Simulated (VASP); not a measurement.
# Zone-centre spectra of SnS2 (Berndtite-2T), part 4 of 5

Wanted: which zone-centre modes of SnS2 (Berndtite-2T) show in Raman and infrared light. The cell is of the CdI2 type, one of the forms listed for this formula. The start is a cell from a database of measured crystal structures.

VASP 6.6.1, plane waves and PAW; the level of theory is named at each step.

So far. Step 3 (Relaxation): The forces stay under 1e-4 eV/Å, and the volume now lies -3.0 % from that of the session's start. Step 4 (Modes at the zone centre): The mean electronic (clamped-ion) dielectric constant is 8.80. The three acoustic modes come out within 0.59 cm⁻¹ of zero. The relaxed cell has a = 3.636, c = 5.701 Å (conventional setting).

The database entry behind the starting cell differs from later determinations by our own check (c about 0.5 % short), so it need not match the best structure at ambient conditions.

**5. Dielectric tensor along a mode, mode (cm-1) 307.73, amplitude 0.05**

This step: LDA, displaced atoms; plane waves and PAW (Sn_d, S) (VASP 6.6.1).

The atoms are moved both ways along each mode that the steps below name, by 0.05 amu^½ Å of its normal coordinate; the derivative of the dielectric tensor, times V/4π, is the Raman tensor. Where modes are degenerate one is taken, since partners share the powder averages.

Input file INCAR:

```
SYSTEM = SnS2
PREC = Accurate
ENCUT = 400
EDIFF = 1E-08
NELM = 100
ISMEAR = 0
SIGMA = 0.01
LREAL = .FALSE.
ALGO = Normal
GGA = CA
NBANDS = 19
LWAVE = .FALSE.
LCHARG = .FALSE.
KPAR = 2
LEPSILON = .TRUE.
```

Input file POSCAR:

```
SnS2
1.0
    3.6355420478      0.0000000000      0.0000000000
   -1.8177710239      3.1484717700      0.0000000000
    0.0000000000      0.0000000000      5.7009878329
Sn S
1 2
Direct
    0.0000000000      0.0000000000      0.0000000000
    0.6666666667      0.3333333333      0.7435575594
    0.3333333333      0.6666666667      0.2564424406
```

Input file KPOINTS:

```
Automatic mesh
0
Gamma
14 14 8
0 0 0
```

PAW data sets: Sn_d and S (PBE family, release 64).

Started as:

```sh
mpirun -np 2 vasp_std
```

Output:

```text
[... set-up lines as in an earlier step ...]
 entering main loop
       N       E                     dE             d eps       ncg     rms          rms(c)
DAV:   1     0.186596880290E+03    0.18660E+03   -0.10823E+04  6565   0.139E+03
DAV:   2     0.500475387292E+01   -0.18159E+03   -0.17578E+03  6975   0.364E+02
DAV:   3    -0.149632072632E+02   -0.19968E+02   -0.19607E+02  7852   0.111E+02
DAV:   4    -0.156227789487E+02   -0.65957E+00   -0.65834E+00  7887   0.214E+01
DAV:   5    -0.156414075027E+02   -0.18629E-01   -0.18626E-01  9070   0.358E+00    0.835E+00
DAV:   6    -0.151852814572E+02    0.45613E+00   -0.93001E-01  9669   0.119E+01    0.572E+00
DAV:   7    -0.151457191026E+02    0.39562E-01   -0.25920E-01  8427   0.372E+00    0.154E+00
DAV:   8    -0.151416987679E+02    0.40203E-02   -0.24987E-02  8635   0.156E+00    0.665E-01
DAV:   9    -0.151412879682E+02    0.41080E-03   -0.18593E-03  7221   0.342E-01    0.133E-01
DAV:  10    -0.151412769367E+02    0.11031E-04   -0.25927E-04  8158   0.992E-02    0.662E-02
DAV:  11    -0.151412796967E+02   -0.27600E-05   -0.17328E-05  7093   0.274E-02    0.119E-02
DAV:  12    -0.151412798365E+02   -0.13985E-06   -0.11302E-06  8811   0.875E-03    0.597E-03
DAV:  13    -0.151412799377E+02   -0.10120E-06   -0.37950E-07  7887   0.485E-03    0.187E-03
DAV:  14    -0.151412799367E+02    0.10309E-08   -0.50504E-08  7193   0.143E-03
   1 F= -.15141280E+02 E0= -.15141280E+02  d E =-.104403E-66
 Linear response reoptimize wavefunctions to high precision
DAV:   1    -0.151412799370E+02   -0.34606E-09   -0.46231E-09  6941   0.533E-04
DAV:   2    -0.151412799370E+02   -0.45475E-11   -0.19448E-10  4029   0.107E-04
 Linear response G [H, r] |phi>, progress :
  Direction:   1
       N       E                     dE             d eps       ncg     rms
RMM:   1    -0.444683398866E+02   -0.44468E+02    0.10617E+03  7430   0.309E+02
RMM:   2    -0.832563257663E+02   -0.38788E+02   -0.49979E+01 13000   0.425E+01
RMM:   3    -0.838668628639E+02   -0.61054E+00   -0.18301E+00 12745   0.125E+01
RMM:   4    -0.839426348885E+02   -0.75772E-01   -0.20206E-01 13531   0.382E+00
RMM:   5    -0.839493994180E+02   -0.67645E-02   -0.17138E-02 13869   0.150E+00
RMM:   6    -0.839531192734E+02   -0.37199E-02   -0.12039E-02 14090   0.596E-01
RMM:   7    -0.839532773221E+02   -0.15805E-03   -0.15227E-03 14108   0.265E-01
RMM:   8    -0.839534232693E+02   -0.14595E-03   -0.58295E-04 14270   0.112E-01
RMM:   9    -0.839534295092E+02   -0.62399E-05    0.18676E-04 14366   0.507E-02
RMM:  10    -0.839534417551E+02   -0.12246E-04   -0.92050E-04 14419   0.231E-02
RMM:  11    -0.839534447144E+02   -0.29593E-05   -0.29800E-04 13691   0.116E-02
RMM:  12    -0.839534445898E+02    0.12465E-06    0.51982E-05 11790   0.601E-03
RMM:  13    -0.839534450475E+02   -0.45778E-06   -0.61036E-05 10097   0.337E-03
RMM:  14    -0.839534446437E+02    0.40385E-06   -0.11144E-04  9292   0.208E-03
RMM:  15    -0.839534413545E+02    0.32892E-05   -0.42104E-06  8573   0.144E-03
RMM:  16    -0.839534401724E+02    0.11820E-05    0.32682E-06  8209   0.113E-03
RMM:  17    -0.839534426495E+02   -0.24771E-05   -0.52185E-05  7904   0.957E-04
RMM:  18    -0.839534437299E+02   -0.10804E-05   -0.74104E-05  7823   0.865E-04
RMM:  19    -0.839534434215E+02    0.30849E-06   -0.50184E-05  7555   0.809E-04
RMM:  20    -0.839534421026E+02    0.13189E-05   -0.74738E-05  7383   0.780E-04
RMM:  21    -0.839534428282E+02   -0.72563E-06   -0.34744E-05  7220   0.763E-04
RMM:  22    -0.839534426417E+02    0.18648E-06   -0.16338E-05  7107   0.754E-04
 Linear response G [H, r] |phi>, progress :
  Direction:   2
       N       E                     dE             d eps       ncg     rms
RMM:   1    -0.484307405794E+02   -0.48431E+02    0.10149E+03  7503   0.306E+02
RMM:   2    -0.811196362396E+02   -0.32689E+02   -0.49740E+01 13055   0.422E+01
RMM:   3    -0.816062487796E+02   -0.48661E+00   -0.18448E+00 12799   0.121E+01
RMM:   4    -0.816719497886E+02   -0.65701E-01   -0.19650E-01 13589   0.368E+00
RMM:   5    -0.816786999298E+02   -0.67501E-02   -0.20188E-02 13927   0.140E+00
RMM:   6    -0.816815044881E+02   -0.28046E-02   -0.10434E-02 14123   0.547E-01
RMM:   7    -0.816816419673E+02   -0.13748E-03   -0.11337E-03 14214   0.243E-01
RMM:   8    -0.816817906712E+02   -0.14870E-03   -0.37370E-04 14342   0.100E-01
RMM:   9    -0.816817944564E+02   -0.37851E-05    0.58385E-05 14441   0.442E-02
RMM:  10    -0.816818048302E+02   -0.10374E-04   -0.14968E-05 14459   0.193E-02
RMM:  11    -0.816818027888E+02    0.20415E-05    0.17374E-04 13652   0.925E-03
RMM:  12    -0.816818074207E+02   -0.46319E-05    0.95631E-05 11694   0.457E-03
RMM:  13    -0.816818028229E+02    0.45978E-05    0.76422E-05 10090   0.253E-03
RMM:  14    -0.816818044470E+02   -0.16241E-05    0.12878E-04  9286   0.157E-03
RMM:  15    -0.816817996247E+02    0.48223E-05    0.91880E-05  8641   0.111E-03
RMM:  16    -0.816818126668E+02   -0.13042E-04   -0.16015E-05  8218   0.876E-04
RMM:  17    -0.816818015619E+02    0.11105E-04    0.12139E-04  7962   0.762E-04
RMM:  18    -0.816818063352E+02   -0.47733E-05    0.37064E-05  7766   0.706E-04
RMM:  19    -0.816817987036E+02    0.76317E-05    0.19573E-04  7521   0.669E-04
RMM:  20    -0.816818034482E+02   -0.47446E-05    0.23393E-05  7293   0.651E-04
RMM:  21    -0.816817991601E+02    0.42880E-05    0.13217E-04  7128   0.640E-04
RMM:  22    -0.816818024043E+02   -0.32442E-05    0.21990E-05  7021   0.632E-04
 Linear response G [H, r] |phi>, progress :
  Direction:   3
       N       E                     dE             d eps       ncg     rms
RMM:   1    -0.551218963661E+02   -0.55122E+02    0.10088E+03  7607   0.309E+02
RMM:   2    -0.823980448043E+02   -0.27276E+02   -0.50097E+01 12971   0.414E+01
RMM:   3    -0.828787307508E+02   -0.48069E+00   -0.19174E+00 12836   0.117E+01
RMM:   4    -0.829345286063E+02   -0.55798E-01   -0.18683E-01 13599   0.364E+00
RMM:   5    -0.829388995542E+02   -0.43709E-02   -0.75716E-03 13907   0.135E+00
RMM:   6    -0.829425014384E+02   -0.36019E-02   -0.74882E-03 14313   0.512E-01
RMM:   7    -0.829427286567E+02   -0.22722E-03   -0.60622E-04 14166   0.214E-01
RMM:   8    -0.829428759524E+02   -0.14730E-03   -0.18785E-04 14287   0.836E-02
RMM:   9    -0.829428841005E+02   -0.81480E-05   -0.63265E-05 14338   0.397E-02
RMM:  10    -0.829428449597E+02    0.39141E-04    0.50684E-04 14369   0.172E-02
RMM:  11    -0.829428119318E+02    0.33028E-04    0.24332E-04 13338   0.874E-03
RMM:  12    -0.829429004822E+02   -0.88550E-04   -0.70408E-05 11295   0.420E-03
RMM:  13    -0.829428960736E+02    0.44087E-05   -0.68087E-05  9995   0.241E-03
RMM:  14    -0.829428914433E+02    0.46303E-05    0.85856E-06  9248   0.150E-03
[...]
RMM:   7    -0.167754117212E+01   -0.74850E-06   -0.38646E-06 13644   0.591E-03
RMM:   8    -0.167754123464E+01   -0.62521E-07   -0.25042E-07 13003   0.173E-03
RMM:   9    -0.167754123683E+01   -0.21834E-08    0.21790E-07 10979   0.656E-04
RMM:  10    -0.167754123837E+01   -0.15394E-08   -0.19881E-07  7867   0.321E-04
RMM:  11    -0.167754123764E+01    0.72296E-09    0.67233E-08  6449   0.194E-04
 change of polarisation eV/A/(eV/A) component  1 :     3.355    -0.810    -0.117
 dielectric tensor                  component  1 :    10.304    -2.246    -0.323
 Linear response to external field (no local field effect), progress :
  Direction:   2
       N       E                     dE             d eps       ncg     rms          rms(c)
RMM:   1    -0.634351291490E+00   -0.63435E+00    0.12160E+00  8407   0.989E+00
RMM:   2    -0.155125523155E+01   -0.91690E+00   -0.16190E-01 12957   0.233E+00
RMM:   3    -0.156384872250E+01   -0.12593E-01   -0.13886E-02 12905   0.523E-01
RMM:   4    -0.156399536146E+01   -0.14664E-03   -0.79537E-04 13128   0.151E-01
RMM:   5    -0.156403432719E+01   -0.38966E-04   -0.17746E-04 13524   0.459E-02
RMM:   6    -0.156403680527E+01   -0.24781E-05   -0.13954E-05 13401   0.150E-02
RMM:   7    -0.156403743947E+01   -0.63420E-06   -0.33468E-06 13670   0.530E-03
RMM:   8    -0.156403747775E+01   -0.38275E-07   -0.28434E-07 12949   0.162E-03
RMM:   9    -0.156403747940E+01   -0.16594E-08   -0.37312E-07 11046   0.605E-04
RMM:  10    -0.156403748232E+01   -0.29131E-08   -0.22829E-07  7981   0.295E-04
RMM:  11    -0.156403748198E+01    0.34228E-09   -0.13521E-07  6467   0.180E-04
RMM:  12    -0.156403747973E+01    0.22494E-08   -0.43994E-07  5529   0.132E-04
RMM:  13    -0.156403748004E+01   -0.31584E-09   -0.11282E-07  4994   0.107E-04
RMM:  14    -0.156403747994E+01    0.10203E-09    0.37355E-08  4481   0.954E-05
 change of polarisation eV/A/(eV/A) component  2 :    -0.810     3.128    -0.389
 dielectric tensor                  component  2 :    -2.246     9.674    -1.080
 Linear response to external field (no local field effect), progress :
  Direction:   3
       N       E                     dE             d eps       ncg     rms          rms(c)
RMM:   1    -0.689441104990E+00   -0.68944E+00    0.27706E-01  8677   0.945E+00
RMM:   2    -0.159621162052E+01   -0.90677E+00   -0.20339E-01 13012   0.233E+00
RMM:   3    -0.160564514381E+01   -0.94335E-02   -0.86386E-03 12785   0.484E-01
RMM:   4    -0.160584618758E+01   -0.20104E-03   -0.54740E-04 12944   0.130E-01
RMM:   5    -0.160586413387E+01   -0.17946E-04   -0.68399E-05 13404   0.374E-02
RMM:   6    -0.160586541401E+01   -0.12801E-05   -0.58414E-06 13244   0.113E-02
RMM:   7    -0.160586565434E+01   -0.24034E-06   -0.11219E-06 13423   0.380E-03
RMM:   8    -0.160586566750E+01   -0.13162E-07   -0.93816E-07 12763   0.125E-03
RMM:   9    -0.160586567284E+01   -0.53333E-08   -0.62748E-07 10813   0.471E-04
RMM:  10    -0.160586567220E+01    0.63422E-09    0.10801E-07  7934   0.228E-04
RMM:  11    -0.160586567523E+01   -0.30296E-08    0.23030E-07  6547   0.143E-04
RMM:  12    -0.160586567403E+01    0.11998E-08   -0.12222E-08  5505   0.109E-04
 change of polarisation eV/A/(eV/A) component  3 :    -0.117    -0.389     3.212
 dielectric tensor                  component  3 :    -0.323    -1.080     9.906
 Linear response to external field, progress :
  Direction:   1
       N       E                     dE             d eps       ncg     rms          rms(c)
RMM:   1    -0.654669975659E+00   -0.65467E+00    0.12387E+00 21705   0.101E+01
RMM:   2    -0.160975665896E+01   -0.95509E+00   -0.17859E-01 32995   0.235E+00    0.217E+00
RMM:   3    -0.151931218434E+01    0.90444E-01   -0.11177E-01 30743   0.160E+00    0.109E+00
RMM:   4    -0.154402897426E+01   -0.24717E-01   -0.86592E-02 33581   0.132E+00    0.327E-01
RMM:   5    -0.156088413908E+01   -0.16855E-01   -0.67528E-03 31520   0.442E-01    0.102E-01
RMM:   6    -0.156107492601E+01   -0.19079E-03   -0.97073E-04 31910   0.169E-01    0.220E-02
RMM:   7    -0.156202288790E+01   -0.94796E-03   -0.21104E-04 35812   0.683E-02    0.180E-02
RMM:   8    -0.156199109042E+01    0.31797E-04   -0.34781E-05 31771   0.256E-02    0.445E-03
RMM:   9    -0.156200584212E+01   -0.14752E-04    0.58702E-06 35893   0.900E-03    0.708E-04
RMM:  10    -0.156201389568E+01   -0.80536E-05    0.38623E-06 35432   0.286E-03    0.271E-04
RMM:  11    -0.156200587822E+01    0.80175E-05    0.68641E-07 34609   0.950E-04    0.126E-04
RMM:  12    -0.156200812221E+01   -0.22440E-05    0.60826E-07 31697   0.391E-04    0.209E-05
RMM:  13    -0.156200814948E+01   -0.27269E-07   -0.98776E-08 28297   0.163E-04    0.300E-05
RMM:  14    -0.156200724126E+01    0.90822E-06   -0.79815E-08 21403   0.105E-04    0.427E-06
 change of polarisation eV/A/(eV/A) component  1 :     2.960    -0.397     0.014
 dielectric tensor                  component  1 :     9.209    -1.100     0.038
 Linear response to external field, progress :
  Direction:   2
       N       E                     dE             d eps       ncg     rms          rms(c)
RMM:   1    -0.649748419754E+00   -0.64975E+00    0.12879E+00 21398   0.100E+01
RMM:   2    -0.160861732895E+01   -0.95887E+00   -0.17486E-01 33070   0.235E+00    0.217E+00
RMM:   3    -0.151933306515E+01    0.89284E-01   -0.11115E-01 30686   0.159E+00    0.109E+00
RMM:   4    -0.154442311940E+01   -0.25090E-01   -0.90434E-02 33661   0.134E+00    0.325E-01
RMM:   5    -0.156021696931E+01   -0.15794E-01   -0.68739E-03 31172   0.449E-01    0.982E-02
RMM:   6    -0.156110949077E+01   -0.89252E-03   -0.11043E-03 31849   0.177E-01    0.216E-02
RMM:   7    -0.156191935914E+01   -0.80987E-03   -0.12630E-04 35410   0.618E-02    0.136E-02
RMM:   8    -0.156195610329E+01   -0.36744E-04   -0.59677E-06 32516   0.189E-02    0.273E-03
RMM:   9    -0.156203079523E+01   -0.74692E-04    0.10643E-06 35562   0.630E-03    0.988E-04
RMM:  10    -0.156201455963E+01    0.16236E-04   -0.19691E-06 34177   0.222E-03    0.318E-04
RMM:  11    -0.156200813936E+01    0.64203E-05   -0.24147E-07 35534   0.774E-04    0.772E-05
RMM:  12    -0.156200849154E+01   -0.35218E-06    0.19172E-07 30372   0.289E-04    0.374E-05
RMM:  13    -0.156200765310E+01    0.83844E-06   -0.99318E-08 20164   0.133E-04    0.139E-05
RMM:  14    -0.156200750007E+01    0.15303E-06    0.16374E-08 15237   0.897E-05    0.375E-06
 change of polarisation eV/A/(eV/A) component  2 :    -0.394     2.960     0.000
 dielectric tensor                  component  2 :    -1.093     9.209     0.000
 Linear response to external field, progress :
  Direction:   3
       N       E                     dE             d eps       ncg     rms          rms(c)
RMM:   1    -0.689441104989E+00   -0.68944E+00    0.27706E-01  8677   0.945E+00
RMM:   2    -0.159621124047E+01   -0.90677E+00   -0.20339E-01 13016   0.233E+00    0.309E+00
RMM:   3    -0.123512282778E+01    0.36109E+00   -0.44582E-01 11918   0.258E+00    0.131E+00
RMM:   4    -0.123827570821E+01   -0.31529E-02   -0.34493E-02 12804   0.910E-01    0.782E-01
RMM:   5    -0.125673815499E+01   -0.18462E-01   -0.14089E-02 11642   0.613E-01    0.138E-01
RMM:   6    -0.125736645927E+01   -0.62830E-03   -0.10928E-03 13180   0.200E-01    0.616E-02
RMM:   7    -0.126129947263E+01   -0.39330E-02   -0.29933E-04 12273   0.928E-02    0.266E-02
RMM:   8    -0.126118152505E+01    0.11795E-03   -0.16201E-05 13014   0.272E-02    0.148E-02
RMM:   9    -0.126126700502E+01   -0.85480E-04   -0.58148E-06 13255   0.118E-02    0.162E-03
RMM:  10    -0.126123486425E+01    0.32141E-04   -0.28980E-06 13318   0.405E-03    0.141E-03
RMM:  11    -0.126124755766E+01   -0.12693E-04    0.33639E-06 12906   0.130E-03    0.907E-04
RMM:  12    -0.126124944583E+01   -0.18882E-05    0.77851E-07 13509   0.793E-04    0.966E-05
RMM:  13    -0.126125017602E+01   -0.73019E-06   -0.23388E-07 12136   0.257E-04    0.412E-05
RMM:  14    -0.126125010317E+01    0.72853E-07   -0.51476E-08  9362   0.117E-04    0.477E-06
 change of polarisation eV/A/(eV/A) component  3 :    -0.127    -0.327     2.407
 dielectric tensor                  component  3 :    -0.352    -0.906     7.675
 Born effective charges drift removed
```

Wall time 8.1 min (2 MPI ranks of Intel Xeon Platinum 8488C (Sapphire Rapids), shared host); peak memory 1.6 GiB; 14 min of CPU time.

From OUTCAR (step 5):

```text
   NELECT =      26.0000    total number of electrons

  Total        0.0777513      0.0777513      0.1921765      0.0000000      0.0000000      0.0000000
  in kB        1.9089707      1.9089707      4.7183680      0.0000000      0.0000000      0.0000000
  external PRESSURE =       2.8454365 kB  Pullay stress =       0.0000000 kB

 POSITION                                       TOTAL-FORCE (eV/Angst)
 -----------------------------------------------------------------------------------
      0.00000      0.00000      0.00000         0.000000      0.000000      0.000000
      1.81777      1.04949      4.23901         0.000000      0.000000     -0.071764
     -0.00000      2.09898      1.46198        -0.000000     -0.000000      0.071764
 -----------------------------------------------------------------------------------
    total drift:                                0.000000     -0.000000      0.000000

 MACROSCOPIC STATIC DIELECTRIC TENSOR (including local field effects in DFT)
 ------------------------------------------------------
           9.209101     0.000000     0.000000
           0.000000     9.209101    -0.000000
           0.000000     0.000000     7.674587
 ------------------------------------------------------

 BORN EFFECTIVE CHARGES (including local field effects) (in |e|, cummulative output)
 ---------------------------------------------------------------------------------
 ion    1
    1     4.92185     0.00000     0.00000
    2     0.00000     4.92185    -0.00000
    3    -0.00000     0.00000     2.09678
 ion    2
    1    -2.46093     0.00000     0.00000
    2     0.00000    -2.46093     0.00000
    3     0.00000    -0.00000    -1.04839
 ion    3
    1    -2.46093     0.00000     0.00000
    2     0.00000    -2.46093     0.00000
    3     0.00000    -0.00000    -1.04839

[... 8 parts as in an earlier step ...]

[... 4 further parts left out ...]
```

This step gave:

| Property | Result |
| --- | --- |
| Fermi energy | 5.267 eV |
| pressure | 0.2845 GPa |
| gap on the k-mesh | 1.099 eV |
| least direct gap on the k-mesh | 1.611 eV |

Electronic dielectric tensor with local fields:

```
9.21 0.00 0.00
0.00 9.21 0.00
0.00 0.00 7.67
```

Born effective charge (e), principal values of the symmetric part by kind of site:

```
atom  atoms with these values    low  middle   high   mean
 Sn1                        1   2.10    4.92   4.92   3.98
  S2                        2  -2.46   -2.46  -1.05  -1.99
```

In full for S2:

```
-2.46  0.00  0.00
 0.00 -2.46  0.00
 0.00  0.00 -1.05
```

The principal values of the electronic dielectric tensor with local fields are 7.67, 9.21 and 9.21. Mean Born effective charge: Sn1 3.98, S2 -1.99 e.

(Continued in part 5 of 5.)

[Lines on the potential files, build, host, timing and source positions are cut from VASP's logs without a mark.]

[Logs are printed without paths, hosts, clocks, repeated set-up lines and the standing remarks that a program may print on its own settings, such as how far it seeks lower states.]

[Hosts, paths, dates, database ids (printed as entryN), source tags and the programs' standing remarks are cut or masked in the printed files.]
